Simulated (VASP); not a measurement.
# InBi: cell size and functional

How much does the relaxed cell of InBi depend on the functional? The starting structure is a measured crystal structure from the Crystallography Open Database. The first relaxation on each setting starts from this cell expanded by 3 % in volume.

Method: Kohn-Sham DFT with plane waves and PAW; PBEsol, LDA, PBE, PBEsol + D3(BJ), r2SCAN, r2SCAN + rVV10, optB86b-vdW and AM05, in VASP 6.6.1.

### Step 1. The starting structure

The structure is tetragonal, space group P4/nmm (No. 129). The conventional cell has a = 5.005 Å, b = 5.005 Å, c = 4.771 Å, α = 90.00°, β = 90.00°, γ = 90.00°. Bi has 4 In at 3.13 Å nearest. Nearest to In lie 4 Bi at 3.13 Å. Farther neighbours are not listed.

### Step 2. Relaxation with PBEsol

PBEsol restores the gradient expansion of exchange and is tuned for the cells of solids. This run starts from the cell of an earlier relaxation, which isn't shown; the restart sets up the plane waves anew.

INCAR reads:

```
SYSTEM = InBi
PREC = Accurate
ENCUT = 450
EDIFF = 1E-06
NELM = 100
ISMEAR = 1
SIGMA = 0.15
LREAL = .FALSE.
ALGO = Normal
GGA = PS
NBANDS = 34
LORBIT = 11
LWAVE = .FALSE.
LCHARG = .FALSE.
KPAR = 4
IBRION = 2
NSW = 50
ISIF = 3
EDIFFG = -0.004
```

POSCAR reads:

```
InBi
1.0
    4.8930207053      0.0000000000      0.0000000000
    0.0000000000      4.8930207053      0.0000000000
    0.0000000000      0.0000000000      4.8754689318
Bi In
2 2
Direct
    0.5000000000      0.0000000000      0.5993350817
    0.0000000000      0.5000000000      0.4006649183
    0.5000000000      0.5000000000      0.0000000000
    0.0000000000      0.0000000000      0.0000000000
```

KPOINTS reads:

```
Automatic mesh
0
Gamma
8 8 8
0 0 0
```

The projector-augmented-wave data sets are Bi_d and In_d (PBE family, release 64).

Command:

```bash
> mpirun -np 4 vasp_std
```

Log:

```text
[banner, memory and clock lines left out]
running    4 mpi-ranks, on    1 nodes
 distrk:  each k-point on    1 cores,    4 groups
 distr:  one band on    1 cores,    1 groups

 POSCAR found type information on POSCAR BiIn
 POSCAR found :  2 types and       4 ions
|                                                                             |
|               ----> ADVICE to this user running VASP <----                  |
|                                                                             |
|     You enforced a specific xc type in the INCAR file but a different       |
|     [... a line on the potential file left out ...]
|     I HOPE YOU KNOW WHAT YOU ARE DOING!                                     |
|                                                                             |

 LDA part: xc-table for (Slater+PW92), standard interpolation
 POSCAR, INCAR and KPOINTS ok, starting setup
 FFT: planning ... GRIDC
 FFT: planning ... GRID_SOFT
 FFT: planning ... GRID
 WAVECAR not read
 entering main loop
       N       E                     dE             d eps       ncg     rms          rms(c)
DAV:   1     0.581701744576E+03    0.58170E+03   -0.26309E+04  5100   0.197E+03
DAV:   2     0.497889677749E+02   -0.53191E+03   -0.52636E+03  5108   0.512E+02
DAV:   3    -0.117395999962E+02   -0.61529E+02   -0.60800E+02  5954   0.202E+02
DAV:   4    -0.145839648917E+02   -0.28444E+01   -0.28340E+01  6150   0.462E+01
DAV:   5    -0.147302925740E+02   -0.14633E+00   -0.14630E+00  8348   0.905E+00    0.332E+00
DAV:   6    -0.146479875122E+02    0.82305E-01   -0.16968E-01  6058   0.521E+00    0.171E+00
DAV:   7    -0.146302656017E+02    0.17722E-01   -0.68113E-02  6690   0.274E+00    0.369E-01
DAV:   8    -0.146295186952E+02    0.74691E-03   -0.73055E-03  6996   0.897E-01    0.119E-01
DAV:   9    -0.146295028657E+02    0.15829E-04   -0.42143E-04  7838   0.168E-01    0.355E-02
DAV:  10    -0.146294992785E+02    0.35873E-05   -0.30345E-05  6638   0.532E-02    0.946E-03
DAV:  11    -0.146294983845E+02    0.89402E-06   -0.25391E-06  4322   0.113E-02
   1 F= -.14629498E+02 E0= -.14629768E+02  d E =-.146295E+02
 curvature:   0.00 expect dE= 0.000E+00 dE for cont linesearch  0.000E+00
 trial: gam= 0.00000 g(F)=  0.194E-06 g(S)=  0.147E-04 ort = 0.000E+00 (trialstep = 0.100E+01)
 search vector abs. value=  0.149E-04
 bond charge predicted
       N       E                     dE             d eps       ncg     rms          rms(c)
DAV:   1    -0.146298102644E+02   -0.31099E-03   -0.87880E-03  6382   0.123E+00    0.958E-02
DAV:   2    -0.146295603292E+02    0.24994E-03   -0.60287E-04  6056   0.336E-01    0.382E-02
DAV:   3    -0.146295134764E+02    0.46853E-04   -0.18442E-04  6866   0.173E-01    0.874E-03
DAV:   4    -0.146295108490E+02    0.26274E-05   -0.84355E-06  5376   0.258E-02    0.350E-03
DAV:   5    -0.146295097590E+02    0.10899E-05   -0.70796E-07  2766   0.803E-03    0.157E-03
DAV:   6    -0.146295092368E+02    0.52225E-06   -0.38918E-07  2718   0.548E-03
   2 F= -.14629509E+02 E0= -.14629783E+02  d E =-.108523E-04
 trial-energy change:   -0.000011  1 .order   -0.000010   -0.000015   -0.000006
 step:   1.6502(harm=  1.6502)  dis= 0.00011  next Energy=   -14.629511 (dE=-0.123E-04)
 reached required accuracy - stopping structural energy minimisation
```

Elapsed: 25 s, on 4 MPI ranks of Intel Xeon 6975P-C (Granite Rapids), shared host; peak memory 1.4 GiB; 96 s of CPU time.

The logs omit lines about the potential files and the build; timing stands in the text.

OUTCAR, selected parts (step 2):

```text
ion  position               nearest neighbor table
   1  0.500  0.000  0.599-   3 3.13   4 3.13   3 3.13   4 3.13   2 3.59   2 3.59   2 3.59   2 3.59
                             3 3.81   4 3.81   4 3.81   3 3.81
   2  0.000  0.500  0.401-   3 3.13   4 3.13   4 3.13   3 3.13   1 3.59   1 3.59   1 3.59   1 3.59
                             3 3.81   4 3.81   4 3.81   3 3.81
   3  0.500  0.500  0.000-   1 3.13   2 3.13   1 3.13   2 3.13   4 3.46   4 3.46   4 3.46   4 3.46
                             1 3.81   1 3.81   2 3.81   2 3.81
   4  0.000  0.000  0.000-   1 3.13   2 3.13   2 3.13   1 3.13   3 3.46   3 3.46   3 3.46   3 3.46
                             1 3.81   1 3.81   2 3.81   2 3.81

  LATTYP: Found a simple tetragonal cell.
 ALAT       =     4.8930207053
 C/A-ratio  =     0.9964128961

 Subroutine GETGRP returns: Found 16 space group operations
 (whereof  8 operations were pure point group operations)

The static configuration has the point symmetry D_2d.
 The point group associated with its full space group is D_4h.

 Found     75 irreducible k-points:

   k-points           NKPTS =     75   k-points in BZ     NKDIM =     75   number of bands    NBANDS=     34

   dimension x,y,z NGX =    36 NGY =   36 NGZ =   36
   dimension x,y,z NGXF=    72 NGYF=   72 NGZF=   72

   ENCUT  =  450.0 eV  33.07 Ry    5.75 a.u.   8.46  8.46  8.43*2*pi/ulx,y,z

   NELECT =      56.0000    total number of electrons

 k-points in reciprocal lattice and weights: Automatic mesh
   0.00000000  0.00000000  0.00000000       0.002
   0.12500000  0.00000000  0.00000000       0.008
   0.25000000  0.00000000  0.00000000       0.008
   0.37500000  0.00000000  0.00000000       0.008
   0.50000000  0.00000000  0.00000000       0.004
   0.12500000  0.12500000  0.00000000       0.008
   0.25000000  0.12500000  0.00000000       0.016
   0.37500000  0.12500000  0.00000000       0.016
   0.50000000  0.12500000  0.00000000       0.008
[...]
0.50000000  0.37500000  0.50000000       0.008
   0.50000000  0.50000000  0.50000000       0.002

 average (electrostatic) potential at core
       1-103.3042       2-103.3042       3 -93.7827       4 -93.7827

 E-fermi :   7.2211

 k-point     1 :       0.0000    0.0000    0.0000
  band No.  band energies     occupation
    ...
     23       2.4818      2.00000
     24       3.7739      2.00000
     25       3.7739      2.00000
     26       4.5461      2.00000
     27       4.8293      2.00000
     28       7.9441     -0.00000
     29       8.4267     -0.00000
     30       8.4267     -0.00000
     31      10.1965     -0.00000
     32      10.1965     -0.00000
    ...

 k-point     2 :       0.1250    0.0000    0.0000
  band No.  band energies     occupation
    ...
     24       3.1259      2.00000
     25       3.8894      2.00000
     26       4.8301      2.00000
     27       5.5901      2.00000
     28       7.1415      1.77318
     29       8.0857     -0.00000
     30       9.0174     -0.00000
     31       9.5071     -0.00000
     32      10.3022      0.00000
     33      10.4508      0.00000
    ...

 k-point     3 :       0.2500    0.0000    0.0000
  band No.  band energies     occupation
    ...
     24       2.6028      2.00000
     25       4.2301      2.00000
     26       4.9433      2.00000
     27       6.2067      2.00000
     28       7.1211      1.89583
     29       7.2928      0.28481
     30       8.6999     -0.00000
     31       9.3565     -0.00000
     32       9.9904     -0.00000
     33      10.6135      0.00000
    ...

  Total        0.0100990      0.0100990     -0.0001357      0.0000000     -0.0000000      0.0000000
  in kB        0.1385251      0.1385251     -0.0018614      0.0000000     -0.0000000      0.0000000
  external PRESSURE =       0.0917296 kB  Pullay stress =       0.0000000 kB

  energy-cutoff  :      450.00
  volume of cell :      116.80
      direct lattice vectors                 reciprocal lattice vectors
     4.894450977  0.000000000  0.000000000     0.204313008  0.000000000  0.000000000
     0.000000000  4.894450977 -0.000000000     0.000000000  0.204313008  0.000000000
     0.000000000 -0.000000000  4.875857081     0.000000000  0.000000000  0.205092148

 POSITION                                       TOTAL-FORCE (eV/Angst)
 -----------------------------------------------------------------------------------
      2.44723     -0.00000      2.92220        -0.000000     -0.000000      0.000196
      0.00000      2.44723      1.95365         0.000000      0.000000     -0.000196
      2.44723      2.44723     -0.00000        -0.000000     -0.000000      0.000000
      0.00000      4.89445     -0.00000        -0.000000      0.000000      0.000000
 -----------------------------------------------------------------------------------
    total drift:                                0.000000      0.000000     -0.000000

  FREE ENERGIE OF THE ION-ELECTRON SYSTEM (eV)
  ---------------------------------------------------
  free  energy   TOTEN  =       -14.6295092368 eV

  energy  without entropy=      -14.6303299933  energy(sigma->0) =      -14.62978282

 reached required accuracy - stopping structural energy minimisation

 total charge
# of ion       s       p       d       tot
------------------------------------------
    1        1.534   1.341   9.914  12.789
    2        1.534   1.341   9.914  12.789
    3        0.981   0.507   9.855  11.343
    4        0.981   0.507   9.855  11.343
--------------------------------------------------
tot          5.029   3.697  39.539  48.264

[... 3 further parts left out ...]
```

The PAW data sets were made with PBE, which is usual practice but a small mismatch for other functionals. The run keeps the 16 symmetry operations of its start, so it cannot find a distortion of lower symmetry.

With PBEsol the relaxed cell holds 29.201 Å³ an atom, -2.27 % against the measured cell, with a = 4.894 Å and c = 4.876 Å.

### Step 3. Relaxation with LDA

LDA, the lowest rung, knows the local density alone. This run starts from the cell of an earlier relaxation, which isn't shown; the restart sets up the plane waves anew.

Changes to INCAR since step 2:

```diff
@@ -9,3 +9,3 @@
 ALGO = Normal
-GGA = PS
+GGA = CA
 NBANDS = 34
```

POSCAR reads:

```
InBi
1.0
    4.8504958439      0.0000000000      0.0000000000
    0.0000000000      4.8504958439      0.0000000000
    0.0000000000      0.0000000000      4.8411950138
Bi In
2 2
Direct
    0.5000000000      0.0000000000      0.6033274209
    0.0000000000      0.5000000000      0.3966725791
    0.5000000000      0.5000000000      0.0000000000
    0.0000000000      0.0000000000      0.0000000000
```

KPOINTS is that of step 2.

PAW data sets: Bi_d and In_d (LDA family, release 64).

Command:

```bash
> mpirun -np 4 vasp_std
```

Log:

```text
[banner, memory and clock lines left out]
running    4 mpi-ranks, on    1 nodes
[...]
LDA part: xc-table for (Slater(with rela. corr.)+CA(PZ))
 , standard interpolation
 POSCAR, INCAR and KPOINTS ok, starting setup
[...]
entering main loop
       N       E                     dE             d eps       ncg     rms          rms(c)
DAV:   1     0.586922111249E+03    0.58692E+03   -0.26426E+04  5100   0.200E+03
DAV:   2     0.488378197911E+02   -0.53808E+03   -0.53231E+03  5116   0.514E+02
DAV:   3    -0.128022700216E+02   -0.61640E+02   -0.61042E+02  5936   0.204E+02
DAV:   4    -0.155509167157E+02   -0.27486E+01   -0.27428E+01  6094   0.464E+01
[...]
DAV:   9    -0.156008944601E+02    0.82772E-04   -0.37424E-04  7940   0.155E-01    0.363E-02
DAV:  10    -0.156008948457E+02   -0.38560E-06   -0.22018E-05  6422   0.417E-02    0.120E-02
DAV:  11    -0.156008948567E+02   -0.11007E-07   -0.19995E-06  4054   0.992E-03
   1 F= -.15600895E+02 E0= -.15601143E+02  d E =-.156009E+02
[...]
reached required accuracy - stopping structural energy minimisation
```

It took 17 s on 4 MPI ranks; peak memory 1.2 GiB.

Parts of OUTCAR (step 3):

```text
  Total        0.0024350      0.0024350      0.0024476      0.0000000     -0.0000000      0.0000000
  in kB        0.0342523      0.0342523      0.0344290      0.0000000     -0.0000000      0.0000000
  external PRESSURE =       0.0343112 kB  Pullay stress =       0.0000000 kB

 POSITION                                       TOTAL-FORCE (eV/Angst)
 -----------------------------------------------------------------------------------
      2.42525      0.00000      2.92083        -0.000000      0.000000      0.003822
      0.00000      2.42525      1.92037        -0.000000      0.000000     -0.003822
      2.42525      2.42525      0.00000         0.000000     -0.000000      0.000000
      0.00000      0.00000      0.00000        -0.000000      0.000000      0.000000
 -----------------------------------------------------------------------------------
    total drift:                                0.000000      0.000000      0.000000

  FREE ENERGIE OF THE ION-ELECTRON SYSTEM (eV)
  ---------------------------------------------------
  free  energy   TOTEN  =       -15.6008948567 eV

  energy  without entropy=      -15.6016390871  energy(sigma->0) =      -15.60114293

[... 2 parts as in an earlier step ...]

[... 2 further parts left out ...]
[key lines of the parts left out:]
E-fermi :   7.4147
```

With LDA the relaxed cell holds 28.475 Å³ an atom, -4.70 % against the measured cell, with a = 4.850 Å and c = 4.841 Å. That is -2.49 % from PBEsol.

### Step 4. Relaxation with PBE

PBE, the usual starting point, adds the gradient of the density.

Changes to INCAR since step 3:

```diff
@@ -9,3 +9,3 @@
 ALGO = Normal
-GGA = CA
+GGA = PE
 NBANDS = 34
```

POSCAR reads:

```
InBi
1.0
    5.0545576784      0.0000000000      0.0000000000
    0.0000000000      5.0545576784      0.0000000000
    0.0000000000      0.0000000000      4.8182406961
Bi In
2 2
Direct
    0.5000000000      0.0000000000      0.6070000000
    0.0000000000      0.5000000000      0.3930000000
    0.5000000000      0.5000000000      0.0000000000
    0.0000000000      0.0000000000      0.0000000000
```

KPOINTS is that of step 3.

The projector-augmented-wave data sets are Bi_d and In_d (PBE family, release 64).

Command:

```bash
> mpirun -np 4 vasp_std
```

Log:

```text
[banner, memory and clock lines left out]
running    4 mpi-ranks, on    1 nodes
[...]
LDA part: xc-table for (Slater+PW92), standard interpolation
 POSCAR, INCAR and KPOINTS ok, starting setup
[...]
entering main loop
       N       E                     dE             d eps       ncg     rms          rms(c)
DAV:   1     0.579058633330E+03    0.57906E+03   -0.26427E+04  5100   0.195E+03
DAV:   2     0.500416361603E+02   -0.52902E+03   -0.52323E+03  5134   0.506E+02
DAV:   3    -0.101371808335E+02   -0.60179E+02   -0.59662E+02  5984   0.199E+02
DAV:   4    -0.128077047359E+02   -0.26705E+01   -0.26637E+01  6078   0.456E+01
[...]
DAV:   9    -0.128955501003E+02   -0.13839E-03   -0.45660E-04  7442   0.169E-01    0.321E-02
DAV:  10    -0.128955470408E+02    0.30595E-05   -0.31044E-05  6334   0.499E-02    0.632E-03
DAV:  11    -0.128955465923E+02    0.44846E-06   -0.27263E-06  4332   0.125E-02
   1 F= -.12895547E+02 E0= -.12896066E+02  d E =-.128955E+02
[... from here on, the cycles between the ionic steps are left out ...]
   2 F= -.12905789E+02 E0= -.12906431E+02  d E =-.102424E-01
   3 F= -.12909489E+02 E0= -.12910050E+02  d E =-.139429E-01
   4 F= -.12916424E+02 E0= -.12916900E+02  d E =-.693463E-02
   5 F= -.12917611E+02 E0= -.12918084E+02  d E =-.812165E-02
   6 F= -.12917698E+02 E0= -.12918185E+02  d E =-.870751E-04
   7 F= -.12917702E+02 E0= -.12918191E+02  d E =-.904676E-04
   8 F= -.12917700E+02 E0= -.12918194E+02  d E =-.888331E-04
   9 F= -.12917735E+02 E0= -.12918231E+02  d E =-.354596E-04
  10 F= -.12917771E+02 E0= -.12918268E+02  d E =-.706352E-04
  11 F= -.12917769E+02 E0= -.12918267E+02  d E =-.695131E-04
  12 F= -.12917810E+02 E0= -.12918308E+02  d E =-.402530E-04
  13 F= -.12917834E+02 E0= -.12918334E+02  d E =-.649023E-04
  14 F= -.12917850E+02 E0= -.12918343E+02  d E =-.154889E-04
 trial-energy change:   -0.000015  1 .order   -0.000015   -0.000034    0.000005
 step:   1.5819(harm=  1.5819)  dis= 0.00094  next Energy=   -12.917850 (dE=-0.152E-04)
 reached required accuracy - stopping structural energy minimisation
```

Run time: 2.4 min. Hardware: 4 MPI ranks; peak memory 1.4 GiB; 9.6 min of CPU time.

OUTCAR, selected parts (step 4):

```text
  Total        0.0127714      0.0127714     -0.0025196      0.0000000     -0.0000000      0.0000000
  in kB        0.1644010      0.1644010     -0.0324343      0.0000000     -0.0000000      0.0000000
  external PRESSURE =       0.0987892 kB  Pullay stress =       0.0000000 kB

 POSITION                                       TOTAL-FORCE (eV/Angst)
 -----------------------------------------------------------------------------------
      2.49029      0.00000      3.03731        -0.000000     -0.000000     -0.002404
      0.00000      2.49029      1.98013         0.000000      0.000000      0.002404
      2.49029      2.49029      5.01744        -0.000000     -0.000000      0.000000
      0.00000      0.00000      0.00000        -0.000000      0.000000      0.000000
 -----------------------------------------------------------------------------------
    total drift:                                0.000000     -0.000000      0.000000

  FREE ENERGIE OF THE ION-ELECTRON SYSTEM (eV)
  ---------------------------------------------------
  free  energy   TOTEN  =       -12.9178498739 eV

  energy  without entropy=      -12.9193303726  energy(sigma->0) =      -12.91834337

[... 2 parts as in an earlier step ...]

[... 2 further parts left out ...]
[key lines of the parts left out:]
E-fermi :   6.6406
```

Logs of long relaxations may skip ionic steps without a mark.

With PBE the relaxed cell holds 31.116 Å³ an atom, +4.14 % against the measured cell, with a = 4.981 Å and c = 5.017 Å. That is +6.56 % from PBEsol.

(Continued in part 2 of 2.)

[Lines on the potential files, build, host, timing and source positions are cut from VASP's logs without a mark.]

[Logs are printed without paths, hosts, clocks, repeated set-up lines and the standing remarks that a program may print on its own settings, such as how far it seeks lower states.]

[Hosts, paths, dates, database ids (printed as entryN), source tags and the programs' standing remarks are cut or masked in the printed files.]
